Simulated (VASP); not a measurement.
## YB6: pressure against volume, fitted and tested on a withheld row

System: YB6, 1 Y and 6 B in the cell, space group Pm-3m. From the study “YB6: structure and properties in VASP”.

Method: r2SCAN; plane waves and PAW (Y_sv, B) (VASP 6.6.1). Settings shared by all rows: PAW datasets (Y_sv, B), PAW release PBE 64, 6×6×6 k-mesh, ENCUT 420 eV, ISMEAR 0, SIGMA 0.05 eV. Spin-orbit coupling is left out; it would split some degenerate bands. With an odd electron count and no spin the cell is a metal by construction. Modes at Γ alone can't show that the crystal is stable at other wave vectors. No search among competing phases was made, and a listed structure need not be the one stable at ambient conditions. All values are for a static lattice at zero temperature.

Each row is one run; the cell is scaled evenly and the fractional positions agree within 0.0002.

Computed values, one withheld:

| volume (Å³/atom) | pressure (GPa) |
| --- | --- |
| 9.1914 | 12.66 |
| 9.387 | 8.07 |
| 9.5825 | 3.90 |
| 9.7781 | ? |
| 9.9736 | -3.40 |
| 10.169 | -6.59 |
| 10.365 | -9.50 |

Q: What pressure should the row at volume = 9.7781 Å³/atom hold? Fit a suitable law to the other rows.

**Law.** The bulk modulus is B = −dP/d ln V, and it changes with volume, so the pressure is fitted as a parabola in u = ln(V/9.7781). In symbols, P = c0 + c1 u + c2 u², with pressure in GPa.

**Fit.** Least squares on 6 rows gives c0 = 0.078362, c1 = -183.022 and c2 = 324.286.

| volume (Å³/atom) | u | computed | fit | computed − fit |
| --- | --- | --- | --- | --- |
| 9.1914 | -0.061877 | 12.66 | 12.645 | 0.015 |
| 9.387 | -0.040819 | 8.07 | 8.090 | -0.020 |
| 9.5825 | -0.020207 | 3.90 | 3.909 | -0.009 |
| 9.9736 | 0.019796 | -3.40 | -3.418 | 0.018 |
| 10.169 | 0.039199 | -6.59 | -6.598 | 0.008 |
| 10.365 | 0.05829 | -9.50 | -9.488 | -0.012 |

At V = 9.7781, where u = 0, the slope gives B = −dP/d ln V = 183 GPa. The fit crosses zero pressure at u = 4.3e-4, V = 9.782 Å³/atom.

**Prediction.** At volume = 9.7781 Å³/atom, u = 0, so the law predicts 0.078 GPa. The computed value is 0.08 GPa, within one unit of its last digit of the prediction. The row lies between fitted rows, so this is an interpolation. The miss is of the size of the rounding of the printed values.

Wall times in the study that this comes from, which may hold more runs than are used here (VASP, SCF, r2SCAN, YB6, 7 atoms, k-mesh 6×6×6, cutoff 420 eV): 7 runs, 22 to 49 s each, on 4 MPI ranks of Intel Xeon Platinum 8488C (Sapphire Rapids), shared host.

[Hosts, paths, dates, database ids (printed as entryN), source tags and the programs' standing remarks are cut or masked in the printed files.]

[A measured line is paired with the nearest computed mode of its activity, which favours agreement.]

[In band tables of VASP the shares of atoms and orbitals are scaled to a sum of 1 inside the atoms' spheres.]
